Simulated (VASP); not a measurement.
# BaMnO3 (Pm-3m) in VASP: notebook

Runs on BaMnO3. Level: PBEsol. Tasks: relaxation of cell and atoms.

Everything below comes from runs of VASP 6.6.1. Logs are shortened: lines on timing, memory, paths and dates and some standing lists are left out, and cuts for length are marked.

## (1) The cell of the first run

The structure is cubic, space group Pm-3m (No. 221). The conventional cell has a = 4.033 Å, b = 4.033 Å, c = 4.033 Å, α = 90.00°, β = 90.00°, γ = 90.00°. Within 3.8 Å of Ba (site symmetry m-3m) lie 12 O at 2.85 Å and 8 Mn at 3.49 Å. Mn (site symmetry m-3m) has 6 O at 2.02 Å within 2.7 Å. O (site symmetry 4/mmm) has 2 Mn at 2.02 Å within 2.7 Å.

## (2) Relaxation of cell and atoms, PBEsol, collinear spin, ferromagnetic start, target pressure 30 GPa, at which the enthalpy is minimised

Contents of INCAR:

```
SYSTEM = BaMnO3
PREC = Accurate
ENCUT = 600
EDIFF = 1E-6
ISMEAR = 0
SIGMA = 0.15
LREAL = .False.
LASPH = .True.
NELM = 150
ALGO = Normal
ISIF = 3
LWAVE = .False.
LCHARG = .False.
ISPIN = 2
MAGMOM = 0 2.8 0 0 0
LORBIT = 11
LMAXMIX = 4
GGA = PS
IBRION = 2
NSW = 80
EDIFFG = -0.01
PSTRESS = 300.0
```

Contents of KPOINTS:

```
Automatic mesh
0
Gamma
  5 5 5
  0 0 0
```

Contents of POSCAR:

```
BaMnO3
1.0
    4.0333130000      0.0000000000      0.0000000000
    0.0000000000      4.0333130000      0.0000000000
    0.0000000000      0.0000000000      4.0333130000
Ba Mn O
1 1 3
Direct
    0.5000000000      0.5000000000      0.5000000000
    0.0000000000      0.0000000000      0.0000000000
    0.5000000000      0.0000000000      0.0000000000
    0.0000000000      0.5000000000      0.0000000000
    0.0000000000      0.0000000000      0.5000000000
```

Potentials or basis: VASP PAW PBE potentials, release 64 (Ba_sv, Mn_pv, O).

The run is started by

```
> cat potpaw_PBE.64/Ba_sv/POTCAR potpaw_PBE.64/Mn_pv/POTCAR potpaw_PBE.64/O/POTCAR > POTCAR
> mpirun -np 1 vasp_std > vasp.out
```

OUTCAR:

```text
SYSTEM = BaMnO3
   PREC = Accurate
   ENCUT = 600
   EDIFF = 1E-6
   ISMEAR = 0
   LREAL = .False.
   LASPH = .True.
   NELM = 150
   ISIF = 3
   ISPIN = 2
   LORBIT = 11
   GGA = PS
   IBRION = 2
   NSW = 80
   EDIFFG = -0.01
   PSTRESS = 300.0

 ion  position               nearest neighbor table
   1  0.500  0.500  0.500-   3 2.85   4 2.85   5 2.85   3 2.85   4 2.85   3 2.85   5 2.85   3 2.85
                             4 2.85   5 2.85   4 2.85   5 2.85   2 3.49   2 3.49   2 3.49   2 3.49
   2  0.000  0.000  0.000-   3 2.02   4 2.02   5 2.02   5 2.02   4 2.02   3 2.02   1 3.49   1 3.49
                             1 3.49   1 3.49   1 3.49   1 3.49   1 3.49   1 3.49
   3  0.500  0.000  0.000-   2 2.02   2 2.02   1 2.85   1 2.85   1 2.85   1 2.85
   4  0.000  0.500  0.000-   2 2.02   2 2.02   1 2.85   1 2.85   1 2.85   1 2.85
   5  0.000  0.000  0.500-   2 2.02   2 2.02   1 2.85   1 2.85   1 2.85   1 2.85

  LATTYP: Found a simple cubic cell.
 ALAT       =     4.0333130000

  Lattice vectors:

 A1 = (   4.0333130000,   0.0000000000,   0.0000000000)
 A2 = (   0.0000000000,   4.0333130000,   0.0000000000)
 A3 = (   0.0000000000,   0.0000000000,   4.0333130000)

Analysis of symmetry for initial positions (statically):
=====================================================================
 Subroutine PRICEL returns:
 Original cell was already a primitive cell.

 Routine SETGRP: Setting up the symmetry group for a
 simple cubic supercell.

 Subroutine GETGRP returns: Found 48 space group operations
 (whereof 48 operations were pure point group operations)
 out of a pool of 48 trial point group operations.

The static configuration has the point symmetry O_h .

Analysis of symmetry for dynamics (positions and initial velocities):
=====================================================================
 Subroutine PRICEL returns:
 Original cell was already a primitive cell.

 Routine SETGRP: Setting up the symmetry group for a
 simple cubic supercell.

 Subroutine GETGRP returns: Found 48 space group operations
 (whereof 48 operations were pure point group operations)
 out of a pool of 48 trial point group operations.

The dynamic configuration has the point symmetry O_h .

Analysis of structural, dynamic, and magnetic symmetry:
=====================================================================
 Subroutine PRICEL returns:
 Original cell was already a primitive cell.

 Routine SETGRP: Setting up the symmetry group for a
 simple cubic supercell.

[... 116 lines left out ...]
  volume/ion in A,a.u.               =      13.12        88.55
  Fermi-wavevector in a.u.,A,eV,Ry     =   1.399612  2.644882 26.652623  1.958913
  Thomas-Fermi vector in A             =   2.522654
   LORBIT       =     11    0 simple, 1 ext, 2 COOP (PROOUT), +10 PAW based schemes
   GGA     = PS    functional components
   LHFCALC =     F    Hartree Fock is set to
   AEXX    =    0.0000 exact exchange contribution
   IVDW    =     0    specifies the selected vdW correction
   LEPSILON=     F    determine dielectric tensor
   LRPA    =     F    only Hartree local field effects (RPA)
 conjugate gradient relaxation of ions
 spin polarized calculation
 Gauss-broadening in eV      SIGMA  =   0.15
  energy-cutoff  :      600.00
  volume of cell :       65.61
 maximum number of plane-waves:      2221
   NGX = 17   NGY = 17   NGZ = 17

--------------------------------------- Ionic step        1  -------------------------------------------

 number of electron      41.0000030 magnetization       3.0170891

 Free energy of the ion-electron system (eV)
  ---------------------------------------------------
  ext. energy  EPLUGINS =         0.00000000
  ---------------------------------------------------
  free energy    TOTEN  =       -38.13906038 eV

  energy without entropy =      -38.09353092  energy(sigma->0) =      -38.11629565

------------------------ aborting loop because EDIFF is reached ----------------------------------------

  FORCE on cell =-STRESS in cart. coord.  units (eV):
  Direction    XX          YY          ZZ          XY          YZ          ZX
  --------------------------------------------------------------------------------------
  -------------------------------------------------------------------------------------
  Total       -5.3810542     -5.3810542     -5.3810542     -0.0000000     -0.0000000      0.0000000
  in kB     -131.3990332   -131.3990332   -131.3990332     -0.0000000     -0.0000000      0.0000000
  external PRESSURE =    -431.3990332 kB  Pullay stress =     300.0000000 kB
[... 30 lines left out ...]
 number of electron      40.9999996 magnetization       0.3855695

 number of electron      40.9999990 magnetization      -0.8687957

 E-fermi :  10.8968     XC(G=0): -14.6121

 val. band max:       10.8664572453   @ k =   0.4000   0.4000   0.0000
 cond. band min:      10.9931108595   @ k =   0.4000   0.2000   0.2000
 fundamental gap:      0.1266536142
 Fermi energy:        10.8967638202

 spin component 1

 k-point     1 :       0.0000    0.0000    0.0000
  band No.  band energies     occupation
      1     -38.5451      1.00000
      2     -38.5451      1.00000
      3     -38.5451      1.00000
      4     -17.4875      1.00000
      5      -9.7973      1.00000
      6      -9.7973      1.00000
[... 676 lines left out ...]
--------------------------------------- Ionic step        5  -------------------------------------------

 number of electron      41.0000020 magnetization       2.7736724

 Free energy of the ion-electron system (eV)
  ---------------------------------------------------
  ext. energy  EPLUGINS =         0.00000000
  ---------------------------------------------------
  free energy    TOTEN  =       -37.81685864 eV

  energy without entropy =      -37.80676384  energy(sigma->0) =      -37.81181124

 E-fermi :   5.7387     XC(G=0): -12.6777

 val. band max:        5.6078222135   @ k =   0.4000   0.0000   0.0000
 cond. band min:       5.9252669354   @ k =   0.4000   0.4000   0.4000
 fundamental gap:      0.3174447219
 Fermi energy:         5.7386541035

 spin component 1

 k-point     1 :       0.0000    0.0000    0.0000
  band No.  band energies     occupation
      1     -44.4042      1.00000
      2     -44.4042      1.00000
      3     -44.4042      1.00000
      4     -19.5912      1.00000
      5     -12.8994      1.00000
      6     -12.0265      1.00000
[... 588 lines left out ...]
  energy  without entropy=      -37.8067638423  energy(sigma->0) =      -37.81181124

  enthalpy is  TOTEN    =       -28.1159729028 eV   P V=        9.7008857358

 reached required accuracy - stopping structural energy minimisation

 total charge

# of ion       s       p       d       tot
------------------------------------------
    1        2.022   5.668   0.516   8.206
    2        0.364   6.507   5.041  11.913
    3        1.559   3.495   0.000   5.054
    4        1.559   3.495   0.000   5.054
    5        1.559   3.495   0.000   5.054
--------------------------------------------------
tot          7.063  22.662   5.557  35.283

 magnetization (x)

# of ion       s       p       d       tot
------------------------------------------
    1        0.002   0.000   0.016   0.018
    2        0.003   0.009   2.321   2.334
    3        0.002   0.093   0.000   0.095
    4        0.002   0.093   0.000   0.095
    5        0.002   0.093   0.000   0.095
--------------------------------------------------
tot          0.010   0.289   2.338   2.636
```

CONTCAR:

```text
BaMnO3
   1.00000000000000
     3.7279227610757117   -0.0000000000000000    0.0000000000000000
    -0.0000000000000000    3.7279227610757117   -0.0000000000000000
    -0.0000000000000000   -0.0000000000000000    3.7279227610757117
  Ba              Mn              O
     1     1     3
Direct
     0.5000000000000000    0.5000000000000000    0.5000000000000000
     0.0000000000000000    0.0000000000000000    0.0000000000000000
     0.5000000000000000    0.0000000000000000    0.0000000000000000
     0.0000000000000000    0.5000000000000000    0.0000000000000000
     0.0000000000000000    0.0000000000000000    0.5000000000000000

  0.00000000E+00  0.00000000E+00  0.00000000E+00
  0.00000000E+00  0.00000000E+00  0.00000000E+00
  0.00000000E+00  0.00000000E+00  0.00000000E+00
  0.00000000E+00  0.00000000E+00  0.00000000E+00
  0.00000000E+00  0.00000000E+00  0.00000000E+00
```

Wall time 2.6 min (1 thread of Intel Xeon Platinum 8488C (Sapphire Rapids), shared host); peak memory 0.24 GiB.

What came out:

```yaml
Free_energy: -37.8169 eV
Relaxed_volume: 10.36 Å³/atom
Relaxed_cell: a = 3.728 Å, b = 3.728 Å, c = 3.728 Å, α = 90.00°, β = 90.00°, γ = 90.00°
Space_group_after_relaxing_to_0.05_Å: Pm-3m (No. 221)
Energy_change_on_relaxing_the_enthalpy_is_what_falls: +64.4 meV/atom
Ionic_steps: 5
Pressure_after_relaxing: 30.1 GPa
Net_moment: 2.77 μB per cell
Site_moments: Ba +0.02; Mn +2.33; O +0.10 μB
Valence_electrons_inside_the_program's_atomic_spheres: Ba 8.21; Mn 11.91; O 5.05
```

The path:
```tsv
step	energy change (eV)	largest force (eV/Å)	pressure (GPa)	volume (Å³)
1	0.0000	0.0000	-13.14	65.61
2	9.3269	0.0000	214.66	37.45
3	0.1325	0.0000	23.90	52.94
4	0.2566	0.0000	27.98	52.17
5	0.3222	0.0000	30.08	51.81
```

Final structure:
```yaml
crystal:
  lattice:
    - [3.72792, 0.00000, 0.00000]
    - [0.00000, 3.72792, 0.00000]
    - [0.00000, 0.00000, 3.72792]
  atoms:
    - { symbol: Ba, position: [0.50000, 0.50000, 0.50000] }
    - { symbol: Mn, position: [0.00000, 0.00000, 0.00000] }
    - { symbol: O, position: [0.50000, 0.00000, 0.00000] }
    - { symbol: O, position: [0.00000, 0.50000, 0.00000] }
    - { symbol: O, position: [0.00000, 0.00000, 0.50000] }
```

Caveat: the cell is relaxed towards a set pressure, so the enthalpy falls and the energy may rise; the volume moved by over 15 % at a fixed basis, so the end points are rough; the PAW data sets were made with another functional, which shifts forces and pressure a little; spin-orbit coupling is left out, which moves the levels of the heavy elements; a cell with one magnetic atom can't hold antiferromagnetic order, which such compounds often take; semilocal functionals often make such compounds metallic where correlation or magnetic order opens a gap, which also shifts bond lengths. With open d or f shells a metallic result of PBEsol can be an artefact of self-interaction; +U or a hybrid may open a gap.

## (3) Relaxation of cell and atoms, PBEsol, collinear spin, ferromagnetic start, target pressure 40 GPa, at which the enthalpy is minimised

Contents of INCAR:

```
PREC = Accurate
ENCUT = 600
EDIFF = 1E-7
ISMEAR = 0
SIGMA = 0.15
LREAL = False
LASPH = True
NELM = 150
ALGO = Normal
ISIF = 3
LWAVE = False
LCHARG = False
ISPIN = 2
MAGMOM = 0 2.8 0 0 0
LORBIT = 11
LMAXMIX = 4
GGA = PS
IBRION = 2
NSW = 80
EDIFFG = -0.01
PSTRESS = 400.0
```

Contents of KPOINTS:

```
regular mesh
0
Gamma
  5 5 5
```

POSCAR is that of step 2.

Potentials or basis: VASP PAW PBE potentials, release 64 (Ba_sv, Mn_pv, O).

The run is started by

```
> cat potpaw_PBE.64/Ba_sv/POTCAR potpaw_PBE.64/Mn_pv/POTCAR potpaw_PBE.64/O/POTCAR > POTCAR
> mpirun -np 1 vasp_std > vasp.out
```

OUTCAR:

```text
PREC = Accurate
   ENCUT = 600
   EDIFF = 1E-7
   ISMEAR = 0
   LREAL = False
   LASPH = True
   NELM = 150
   ISIF = 3
   ISPIN = 2
   LORBIT = 11
   GGA = PS
   IBRION = 2
   NSW = 80
   EDIFFG = -0.01
   PSTRESS = 400.0

 ion  position               nearest neighbor table
   1  0.500  0.500  0.500-   3 2.85   4 2.85   5 2.85   3 2.85   4 2.85   3 2.85   5 2.85   3 2.85
                             4 2.85   5 2.85   4 2.85   5 2.85   2 3.49   2 3.49   2 3.49   2 3.49
   2  0.000  0.000  0.000-   3 2.02   4 2.02   5 2.02   5 2.02   4 2.02   3 2.02   1 3.49   1 3.49
                             1 3.49   1 3.49   1 3.49   1 3.49   1 3.49   1 3.49
   3  0.500  0.000  0.000-   2 2.02   2 2.02   1 2.85   1 2.85   1 2.85   1 2.85
   4  0.000  0.500  0.000-   2 2.02   2 2.02   1 2.85   1 2.85   1 2.85   1 2.85
   5  0.000  0.000  0.500-   2 2.02   2 2.02   1 2.85   1 2.85   1 2.85   1 2.85

  LATTYP: Found a simple cubic cell.
 ALAT       =     4.0333130000

  Lattice vectors:

 A1 = (   4.0333130000,   0.0000000000,   0.0000000000)
 A2 = (   0.0000000000,   4.0333130000,   0.0000000000)
 A3 = (   0.0000000000,   0.0000000000,   4.0333130000)

Analysis of symmetry for initial positions (statically):
=====================================================================
 Subroutine PRICEL returns:
 Original cell was already a primitive cell.

 Routine SETGRP: Setting up the symmetry group for a
 simple cubic supercell.

 Subroutine GETGRP returns: Found 48 space group operations
 (whereof 48 operations were pure point group operations)
 out of a pool of 48 trial point group operations.

The static configuration has the point symmetry O_h .

Analysis of symmetry for dynamics (positions and initial velocities):
=====================================================================
 Subroutine PRICEL returns:
 Original cell was already a primitive cell.

 Routine SETGRP: Setting up the symmetry group for a
 simple cubic supercell.

 Subroutine GETGRP returns: Found 48 space group operations
 (whereof 48 operations were pure point group operations)
[... 152 lines left out ...]
  ext. energy  EPLUGINS =         0.00000000
  ---------------------------------------------------
  free energy    TOTEN  =       -38.13906032 eV

  energy without entropy =      -38.09353211  energy(sigma->0) =      -38.11629622

------------------------ aborting loop because EDIFF is reached ----------------------------------------

  FORCE on cell =-STRESS in cart. coord.  units (eV):
  Direction    XX          YY          ZZ          XY          YZ          ZX
  --------------------------------------------------------------------------------------
  -------------------------------------------------------------------------------------
  Total       -5.3836946     -5.3836946     -5.3836946     -0.0000000      0.0000000     -0.0000000
  in kB     -131.4635095   -131.4635095   -131.4635095     -0.0000000      0.0000000     -0.0000000
  external PRESSURE =    -531.4635095 kB  Pullay stress =     400.0000000 kB
[... 28 lines left out ...]
--------------------------------------- Ionic step        2  -------------------------------------------

 number of electron      41.0000009 magnetization      -0.8379197

 E-fermi :  13.5874     XC(G=0): -15.5276

 val. band max:       13.5148666566   @ k =   0.4000   0.4000   0.0000
 cond. band min:      13.5990640280   @ k =   0.4000   0.2000   0.2000
 fundamental gap:      0.0841973714
 Fermi energy:        13.5873687876

 spin component 1

 k-point     1 :       0.0000    0.0000    0.0000
  band No.  band energies     occupation
      1     -36.4138      1.00000
      2     -36.4138      1.00000
      3     -36.4138      1.00000
      4     -16.9244      1.00000
      5      -8.7345      1.00000
      6      -8.7345      1.00000
[... 676 lines left out ...]
--------------------------------------- Ionic step        5  -------------------------------------------

 number of electron      40.9999985 magnetization       2.7609625

 Free energy of the ion-electron system (eV)
  ---------------------------------------------------
  ext. energy  EPLUGINS =         0.00000000
  ---------------------------------------------------
  free energy    TOTEN  =       -37.47678364 eV

  energy without entropy =      -37.46797310  energy(sigma->0) =      -37.47237837

 E-fermi :   6.1499     XC(G=0): -12.8522

 val. band max:        6.0150797221   @ k =   0.4000   0.4000   0.2000
 cond. band min:       6.3753107022   @ k =   0.4000   0.4000   0.4000
 fundamental gap:      0.3602309802
 Fermi energy:         6.1499315335

 spin component 1

 k-point     1 :       0.0000    0.0000    0.0000
  band No.  band energies     occupation
      1     -44.0355      1.00000
      2     -44.0354      1.00000
      3     -44.0354      1.00000
      4     -19.3350      1.00000
      5     -12.6586      1.00000
      6     -11.8512      1.00000
[... 588 lines left out ...]
  energy  without entropy=      -37.4679731049  energy(sigma->0) =      -37.47237837

  enthalpy is  TOTEN    =       -24.9315155057 eV   P V=       12.5452681337

 reached required accuracy - stopping structural energy minimisation

 total charge

# of ion       s       p       d       tot
------------------------------------------
    1        2.026   5.677   0.552   8.255
    2        0.379   6.540   5.085  12.004
    3        1.561   3.513   0.000   5.074
    4        1.561   3.513   0.000   5.074
    5        1.561   3.513   0.000   5.074
--------------------------------------------------
tot          7.087  22.757   5.637  35.481

 magnetization (x)

# of ion       s       p       d       tot
------------------------------------------
    1        0.002   0.001   0.018   0.021
    2        0.003   0.010   2.288   2.300
    3        0.002   0.098   0.000   0.100
    4        0.002   0.098   0.000   0.100
    5        0.002   0.098   0.000   0.100
--------------------------------------------------
tot          0.010   0.305   2.306   2.620
```

CONTCAR:

```text
BaMnO3
   1.00000000000000
     3.6901456920273557    0.0000000000000000   -0.0000000000000000
    -0.0000000000000000    3.6901456920273557   -0.0000000000000000
     0.0000000000000000    0.0000000000000000    3.6901456920273557
  Ba              Mn              O
     1     1     3
Direct
     0.5000000000000000    0.5000000000000000    0.5000000000000000
     0.0000000000000000    0.0000000000000000    0.0000000000000000
     0.5000000000000000    0.0000000000000000    0.0000000000000000
     0.0000000000000000    0.5000000000000000    0.0000000000000000
     0.0000000000000000    0.0000000000000000    0.5000000000000000

  0.00000000E+00  0.00000000E+00  0.00000000E+00
  0.00000000E+00  0.00000000E+00  0.00000000E+00
  0.00000000E+00  0.00000000E+00  0.00000000E+00
  0.00000000E+00  0.00000000E+00  0.00000000E+00
  0.00000000E+00  0.00000000E+00  0.00000000E+00
```

It took 3 min on 1 thread of Intel Xeon Platinum 8488C (Sapphire Rapids), shared host; peak memory 0.24 GiB.

What came out:

```yaml
Free_energy: -37.4768 eV
Relaxed_volume: 10.05 Å³/atom
Relaxed_cell: a = 3.690 Å, b = 3.690 Å, c = 3.690 Å, α = 90.00°, β = 90.00°, γ = 90.00°
Space_group_after_relaxing_to_0.05_Å: Pm-3m (No. 221)
Energy_change_on_relaxing_the_enthalpy_is_what_falls: +132.5 meV/atom
Ionic_steps: 5
Pressure_after_relaxing: 40.1 GPa
Net_moment: 2.76 μB per cell
Site_moments: Ba +0.02; Mn +2.30; O +0.10 μB
Valence_electrons_inside_the_program's_atomic_spheres: Ba 8.26; Mn 12.00; O 5.07
```

The path:
```csv
step,energy change (eV),largest force (eV/Å),pressure (GPa),volume (Å³)
1,0.0000,0.0000,-13.15,65.61
2,18.8241,0.0000,400.74,32.35
3,0.3123,0.0000,29.78,51.86
4,0.5121,0.0000,35.83,50.88
5,0.6623,0.0000,40.13,50.25
```

Final structure:
```
Ba Mn O
1.0
     3.69015    0.00000    0.00000
     0.00000    3.69015    0.00000
     0.00000    0.00000    3.69015
Ba Mn O
1 1 3
Direct
  0.50000 0.50000 0.50000
  0.00000 0.00000 0.00000
  0.50000 0.00000 0.00000
  0.00000 0.50000 0.00000
  0.00000 0.00000 0.50000
```

Caveat: the cell is relaxed towards a set pressure, so the enthalpy falls and the energy may rise; the volume moved by over 15 % at a fixed basis, so the end points are rough; the PAW data sets were made with another functional, which shifts forces and pressure a little; spin-orbit coupling is left out, which moves the levels of the heavy elements; a cell with one magnetic atom can't hold antiferromagnetic order, which such compounds often take; semilocal functionals often make such compounds metallic where correlation or magnetic order opens a gap, which also shifts bond lengths.
